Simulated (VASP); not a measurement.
# KHCO2 (Cmcm) in VASP: further runs, part 2 of 2

VASP 6.6.1.

## (3) Relaxation of cell and atoms, BLYP

This run uses another cell than the first one, of 14.54 Å³/atom.

INCAR

```
  PREC = Accurate
  ENCUT = 600
  EDIFF = 1E-6
  ISMEAR = 0
  SIGMA = 0.02
  LREAL = F
  LASPH = T
  NELM = 80
  ALGO = Normal
  ISIF = 3
  LWAVE = F
  LCHARG = F
  GGA = B5
  ALDAX = 1.0
  AGGAX = 1.0
  AGGAC = 1.0
  ALDAC = 0.0
  IBRION = 2
  NSW = 80
  EDIFFG = -0.005
```

KPOINTS

```
Automatic mesh
0
Gamma
  4 4 4
```

POSCAR

```
KHCO2
1.0
    2.9655970000     -3.4755830000      0.0000000000
    2.9655970000      3.4755830000      0.0000000000
    0.0000000000      0.0000000000      7.0518300000
K H C O
2 2 2 4
Direct
    0.0000000000      0.0000000000      0.5000000000
    0.0000000000      0.0000000000      0.0000000000
    0.4416020000      0.5583980000      0.2500000000
    0.5583980000      0.4416020000      0.7500000000
    0.6018360000      0.3981640000      0.2500000000
    0.3981640000      0.6018360000      0.7500000000
    0.4947400000      0.1233760000      0.2500000000
    0.1233760000      0.4947400000      0.7500000000
    0.5052600000      0.8766240000      0.7500000000
    0.8766240000      0.5052600000      0.2500000000
```

Potentials or basis: VASP PAW PBE potentials, release 64 (K_sv, H, C, O).

Command:

```sh
cat potpaw_PBE.64/K_sv/POTCAR potpaw_PBE.64/H/POTCAR potpaw_PBE.64/C/POTCAR potpaw_PBE.64/O/POTCAR > POTCAR
mpirun -np 1 vasp_std > vasp.out
```

OUTCAR:

```text
PREC = Accurate
   ENCUT = 600
   EDIFF = 1E-6
   ISMEAR = 0
   LREAL = F
   LASPH = T
   NELM = 80
   ISIF = 3
   GGA = B5
   IBRION = 2
   NSW = 80
   EDIFFG = -0.005

 ion  position               nearest neighbor table
   1  0.000  0.000  0.500-   7 2.85   8 2.85   9 2.85  10 2.85   2 3.53   2 3.53
   2  0.000  0.000  0.000-   7 2.85   8 2.85   9 2.85  10 2.85   1 3.53   1 3.53
   3  0.442  0.558  0.250-   5 1.11
   4  0.558  0.442  0.750-   6 1.11
   5  0.602  0.398  0.250-   3 1.11   7 1.27  10 1.27
   6  0.398  0.602  0.750-   4 1.11   8 1.27   9 1.27
   7  0.495  0.123  0.250-   5 1.27   2 2.85   1 2.85
   8  0.123  0.495  0.750-   6 1.27   2 2.85   1 2.85
   9  0.505  0.877  0.750-   6 1.27   2 2.85   1 2.85
  10  0.877  0.505  0.250-   5 1.27   2 2.85   1 2.85

  LATTYP: Found a base centered orthorhombic cell.
 ALAT       =     5.9311940000
 B/A-ratio  =     1.1719673981
 C/A-ratio  =     1.1889393603

  Lattice vectors:

 A1 = (   2.9655970000,  -3.4755830000,   0.0000000000)
 A2 = (   2.9655970000,   3.4755830000,   0.0000000000)
 A3 = (   0.0000000000,   0.0000000000,   7.0518300000)

Analysis of symmetry for initial positions (statically):
=====================================================================
 Subroutine PRICEL returns:
 Original cell was already a primitive cell.

 Routine SETGRP: Setting up the symmetry group for a
 base centered orthorhombic supercell.

 Subroutine GETGRP returns: Found  8 space group operations
 (whereof  4 operations were pure point group operations)
 out of a pool of  8 trial point group operations.

The static configuration has the point symmetry C_2h.
 The point group associated with its full space group is D_2h.

Analysis of symmetry for dynamics (positions and initial velocities):
=====================================================================
 Subroutine PRICEL returns:
 Original cell was already a primitive cell.

 Routine SETGRP: Setting up the symmetry group for a
 base centered orthorhombic supercell.

 Subroutine GETGRP returns: Found  8 space group operations
 (whereof  4 operations were pure point group operations)
 out of a pool of  8 trial point group operations.

The dynamic configuration has the point symmetry C_2h.
 The point group associated with its full space group is D_2h.

 Subroutine INISYM returns: Found  8 space group operations
 (whereof  4 operations are pure point group operations),
 and found     1 'primitive' translations

----------------------------------------------------------------------------------------

                                     Primitive cell

  volume of cell :     145.3689

  direct lattice vectors                    reciprocal lattice vectors
     2.965597000 -3.475583000  0.000000000     0.168600117 -0.143860757  0.000000000
     2.965597000  3.475583000  0.000000000     0.168600117  0.143860757  0.000000000
     0.000000000  0.000000000  7.051830000     0.000000000  0.000000000  0.141807162

  length of vectors
     4.568855738  4.568855738  7.051830000     0.221634647  0.221634647  0.141807162

  position of ions in fractional coordinates (direct lattice)
     0.000000000  0.000000000  0.500000000
     0.000000000  0.000000000  0.000000000
     0.441602000  0.558398000  0.250000000
     0.558398000  0.441602000  0.750000000
[... 50 lines left out ...]
  0.500000  0.000000  0.000000      2.000000
  0.250000  0.250000  0.000000      2.000000
  0.500000  0.250000  0.000000      4.000000
 -0.250000  0.250000  0.000000      2.000000
[... 13 lines left out ...]
 -0.250000  0.250000  0.500000      2.000000
  0.500000  0.500000  0.500000      1.000000
   k-points           NKPTS =     21   k-points in BZ     NKDIM =     21   number of bands    NBANDS=     32
   number of dos      NEDOS =    301   number of ions     NIONS =     10
   total plane-waves  NPLWV =  89600
   dimension x,y,z NGX =    40 NGY =   40 NGZ =   56
   dimension x,y,z NGXF=    80 NGYF=   80 NGZF=  112
   ions per type =               2   2   2   4
   NGX,Y,Z   is equivalent  to a cutoff of  14.55, 14.55, 13.20 a.u.
   NGXF,Y,Z  is equivalent  to a cutoff of  29.11, 29.11, 26.40 a.u.
 SYSTEM =  unknown system
   PREC   = accura    normal or accurate (medium, high low for compatibility)
   ISTART =      0    job   : 0-new  1-cont  2-samecut
   ICHARG =      2    charge: 1-file 2-atom 10-const
   ISPIN  =      1    spin polarized calculation?
   LNONCOLLINEAR =      F non collinear calculations
   LSORBIT =      F    spin-orbit coupling
   LASPH  =      T    aspherical Exc in radial PAW
   ENCUT  =  600.0 eV  44.10 Ry    6.64 a.u.   9.13  9.13 14.08*2*pi/ulx,y,z
   NELM   =     80;   NELMIN=  2; NELMDL= -5     # of ELM steps
   EDIFF  = 0.1E-05   stopping-criterion for ELM
   LREAL  =      F    real-space projection
   EDIFFG = -.5E-02   stopping-criterion for IOM
   NSW    =     80    number of steps for IOM
   IBRION =      2    ionic relax: 0-MD 1-quasi-New 2-CG
   NFREE  =      1    steps in history (QN), initial steepest desc. (CG)
   ISIF   =      3    stress and relaxation
   ISYM   =      2    0-nonsym 1-usesym 2-fastsym
   POTIM  = 0.5000    time-step for ionic-motion
   TEBEG  =    0.0;   TEEND  =   0.0 temperature during run
   PSTRESS=    0.0 pullay stress
   NELECT =      52.0000    total number of electrons
   NUPDOWN=      -1.0000    fix difference up-down
   EMIN   =  10.00;   EMAX   =-10.00  energy-range for DOS
   EFERMI =   0.00;   METHOD = LEGACY
   ISMEAR =     0;   SIGMA  =   0.02  broadening in eV -4-tet -1-fermi 0-gaus
   EFERMI_NEDOS =   21; number of points for ismear=-14 and -15
   IALGO  =     38    algorithm
   IMIX   =      4    mixing-type and parameters
     AMIX     =   0.40;   BMIX     =  1.00
     AMIX_MAG =   1.60;   BMIX_MAG =  1.00
  volume/ion in A,a.u.               =      14.54        98.10
  Fermi-wavevector in a.u.,A,eV,Ry     =   1.162123  2.196094 18.375072  1.350530
  Thomas-Fermi vector in A             =   2.298687
   LORBIT       =      0    0 simple, 1 ext, 2 COOP (PROOUT), +10 PAW based schemes
   GGA     = B5    functional components
   LHFCALC =     F    Hartree Fock is set to
   AEXX    =    0.0000 exact exchange contribution
   IVDW    =     0    specifies the selected vdW correction
   LEPSILON=     F    determine dielectric tensor
   LRPA    =     F    only Hartree local field effects (RPA)
 conjugate gradient relaxation of ions
 non-spin polarized calculation
 Gauss-broadening in eV      SIGMA  =   0.02
  energy-cutoff  :      600.00
  volume of cell :      145.37
 maximum number of plane-waves:      4872
 NGX is ok and might be reduce to    40
   NGX = 19   NGY = 19   NGZ = 29

--------------------------------------- Ionic step        1  -------------------------------------------

 number of electron      52.0000005 magnetization

 Free energy of the ion-electron system (eV)
  ---------------------------------------------------
  ext. energy  EPLUGINS =         0.00000000
  ---------------------------------------------------
  free energy    TOTEN  =       -57.76557084 eV

  energy without entropy =      -57.76557084  energy(sigma->0) =      -57.76557084

------------------------ aborting loop because EDIFF is reached ----------------------------------------

  FORCE on cell =-STRESS in cart. coord.  units (eV):
  Direction    XX          YY          ZZ          XY          YZ          ZX
  --------------------------------------------------------------------------------------
  -------------------------------------------------------------------------------------
  Total        1.0225071      0.4223479      0.8460251      0.0000000     -0.0000000      0.0000000
  in kB       11.2695169      4.6548884      9.3244279      0.0000000     -0.0000000      0.0000000
  external PRESSURE =       8.4162778 kB  Pullay stress =       0.0000000 kB
[... 113 lines left out ...]
  FREE ENERGIE OF THE ION-ELECTRON SYSTEM (eV)
  ---------------------------------------------------
  free  energy   TOTEN  =       -57.7680962815 eV

  energy  without entropy=      -57.7680962815  energy(sigma->0) =      -57.76809628

[... ionic steps 4 to 26 ...]

--------------------------------------- Ionic step       27  -------------------------------------------

 number of electron      52.0000018 magnetization

------------------------ aborting loop because EDIFF is reached ----------------------------------------
[... 83 lines left out ...]
--------------------------------------- Ionic step       29  -------------------------------------------

 number of electron      52.0000018 magnetization

 Free energy of the ion-electron system (eV)
  ---------------------------------------------------
  ext. energy  EPLUGINS =         0.00000000
  ---------------------------------------------------
  free energy    TOTEN  =       -57.78446480 eV

  energy without entropy =      -57.78446480  energy(sigma->0) =      -57.78446480

 E-fermi :  -1.1695     XC(G=0):  -7.7273

 val. band max:       -1.3347128903   @ k =   0.5000   0.5000   0.0000
 cond. band min:       3.1010395026   @ k =   0.5000   0.5000   0.0000
 fundamental gap:      4.4357523929
 Fermi energy:        -1.1695491047

 k-point     1 :       0.0000    0.0000    0.0000
  band No.  band energies     occupation
      1     -29.0423      2.00000
      2     -29.0030      2.00000
      3     -21.4380      2.00000
      4     -21.4293      2.00000
      5     -19.1978      2.00000
      6     -19.1887      2.00000
[... 761 lines left out ...]
  FREE ENERGIE OF THE ION-ELECTRON SYSTEM (eV)
  ---------------------------------------------------
  free  energy   TOTEN  =       -57.7844647963 eV

  energy  without entropy=      -57.7844647963  energy(sigma->0) =      -57.78446480

 reached required accuracy - stopping structural energy minimisation
```

It took 19 min on 1 thread of Intel Xeon 6975P-C (Granite Rapids), shared host; peak memory 0.36 GiB.

What came out:

| Property | Result |
| --- | --- |
| Free energy | -57.7845 eV |
| Relaxed volume | 15.22 Å³/atom |
| Relaxed cell | a = 4.625 Å, b = 4.625 Å, c = 7.211 Å, α = 90.00°, β = 90.00°, γ = 99.33° |
| Space group after relaxing (to 0.1 Å) | Cmcm (No. 63) |
| Energy gained by relaxing | 1.9 meV/atom |
| Ionic steps | 29 |
| Pressure after relaxing | 0.0 GPa |
| Largest force after relaxing | 0.005 eV/Å |
| Band gap on the k mesh | 4.44 eV |

Forces on the atoms (eV/Å):
```
K    0.000  0.000  0.000
K    0.000  0.000  0.000
H    0.000  0.002  0.000
H    0.000 -0.002  0.000
C    0.000  0.002  0.000
C    0.000 -0.002  0.000
O    0.000  0.005  0.000
O    0.000 -0.005  0.000
O    0.000 -0.005  0.000
O    0.000  0.005  0.000
```

The path:
| step | energy change (eV) | largest force (eV/Å) | pressure (GPa) | volume (Å³) |
| --- | --- | --- | --- | --- |
| 1 | 0.0000 | 0.1866 | 0.84 | 145.37 |
| 2 | 0.0074 | 0.8306 | -0.40 | 146.98 |
| 3 | -0.0025 | 0.1830 | 0.41 | 145.91 |
| 4 | -0.0087 | 0.1461 | 0.41 | 147.15 |
| 5 | -0.0145 | 0.1547 | 0.44 | 149.16 |
| 6 | -0.0114 | 0.3924 | 0.53 | 153.24 |
| 7 | -0.0156 | 0.2316 | 0.47 | 150.48 |
| 8 | -0.0175 | 0.1653 | -0.20 | 152.44 |
| 9 | -0.0182 | 0.0729 | 0.02 | 151.79 |
| 10 | -0.0182 | 0.0685 | 0.03 | 151.76 |
| 11 | -0.0185 | 0.0315 | -0.05 | 151.96 |
| 12 | -0.0185 | 0.0310 | -0.05 | 151.96 |
| 13 | -0.0184 | 0.0687 | 0.09 | 151.99 |
| 14 | -0.0185 | 0.0185 | 0.01 | 151.97 |
| 15 | -0.0185 | 0.0178 | 0.01 | 151.97 |
| 16 | -0.0185 | 0.0156 | 0.01 | 151.98 |
| 17 | -0.0186 | 0.0167 | 0.01 | 152.01 |
| 18 | -0.0188 | 0.0352 | 0.00 | 152.08 |
| 19 | -0.0187 | 0.0720 | 0.01 | 152.21 |
| 20 | -0.0188 | 0.0515 | 0.02 | 152.14 |
| 21 | -0.0188 | 0.0383 | 0.00 | 152.15 |
| 22 | -0.0188 | 0.0190 | -0.02 | 152.18 |
| 23 | -0.0189 | 0.0134 | -0.01 | 152.18 |
| 24 | -0.0189 | 0.0140 | 0.02 | 152.18 |
| 25 | -0.0189 | 0.0096 | 0.02 | 152.19 |
| 26 | -0.0189 | 0.0090 | -0.02 | 152.21 |
| 27 | -0.0189 | 0.0067 | -0.01 | 152.20 |
| 28 | -0.0189 | 0.0059 | -0.01 | 152.20 |
| 29 | -0.0189 | 0.0047 | -0.01 | 152.20 |

Final structure:
```xyz
10
Lattice="2.9933 -3.5255 0.0000 2.9933 3.5255 0.0000 0.0000 0.0000 7.2113" Properties=species:S:1:pos:R:3 pbc="T T T"
K     2.9933   -3.5255    3.6057
K     2.9933   -3.5255    0.0000
H     2.9933    0.3982    1.8028
H     2.9933   -0.3982    5.4085
C     2.9933   -0.7117    1.8028
C     2.9933    0.7117    5.4085
O     1.8583   -1.2931    1.8028
O     1.8583    1.2931    5.4085
O     4.1283    1.2931    5.4085
O     4.1283   -1.2931    1.8028
```

Levels at points of the mesh, in eV from the valence-band top:
```
           k point  band 23  band 24  band 25  band 26  band 27  band 28  band 29  band 30
(0.00, 0.00, 0.00)    -0.64    -0.51    -0.43    -0.34     5.06     5.81     5.81     7.43
(0.50, 0.00, 0.00)    -0.62    -0.36    -0.26    -0.16     4.88     5.46     6.53     7.58
(0.50, 0.50, 0.00)    -0.24    -0.13    -0.03     0.00     4.44     5.27     6.94     6.96
(0.00, 0.00, 0.50)    -0.52    -0.52    -0.43    -0.43     5.42     5.42     6.50     6.50
(0.50, 0.00, 0.50)    -0.46    -0.46    -0.21    -0.21     5.07     5.07     7.34     7.34
(0.50, 0.50, 0.50)    -0.12    -0.12    -0.08    -0.08     4.69     4.69     7.36     7.36
```

Caveat: the PAW data sets were made with another functional, which shifts forces and pressure a little. A k mesh can miss the band edges.
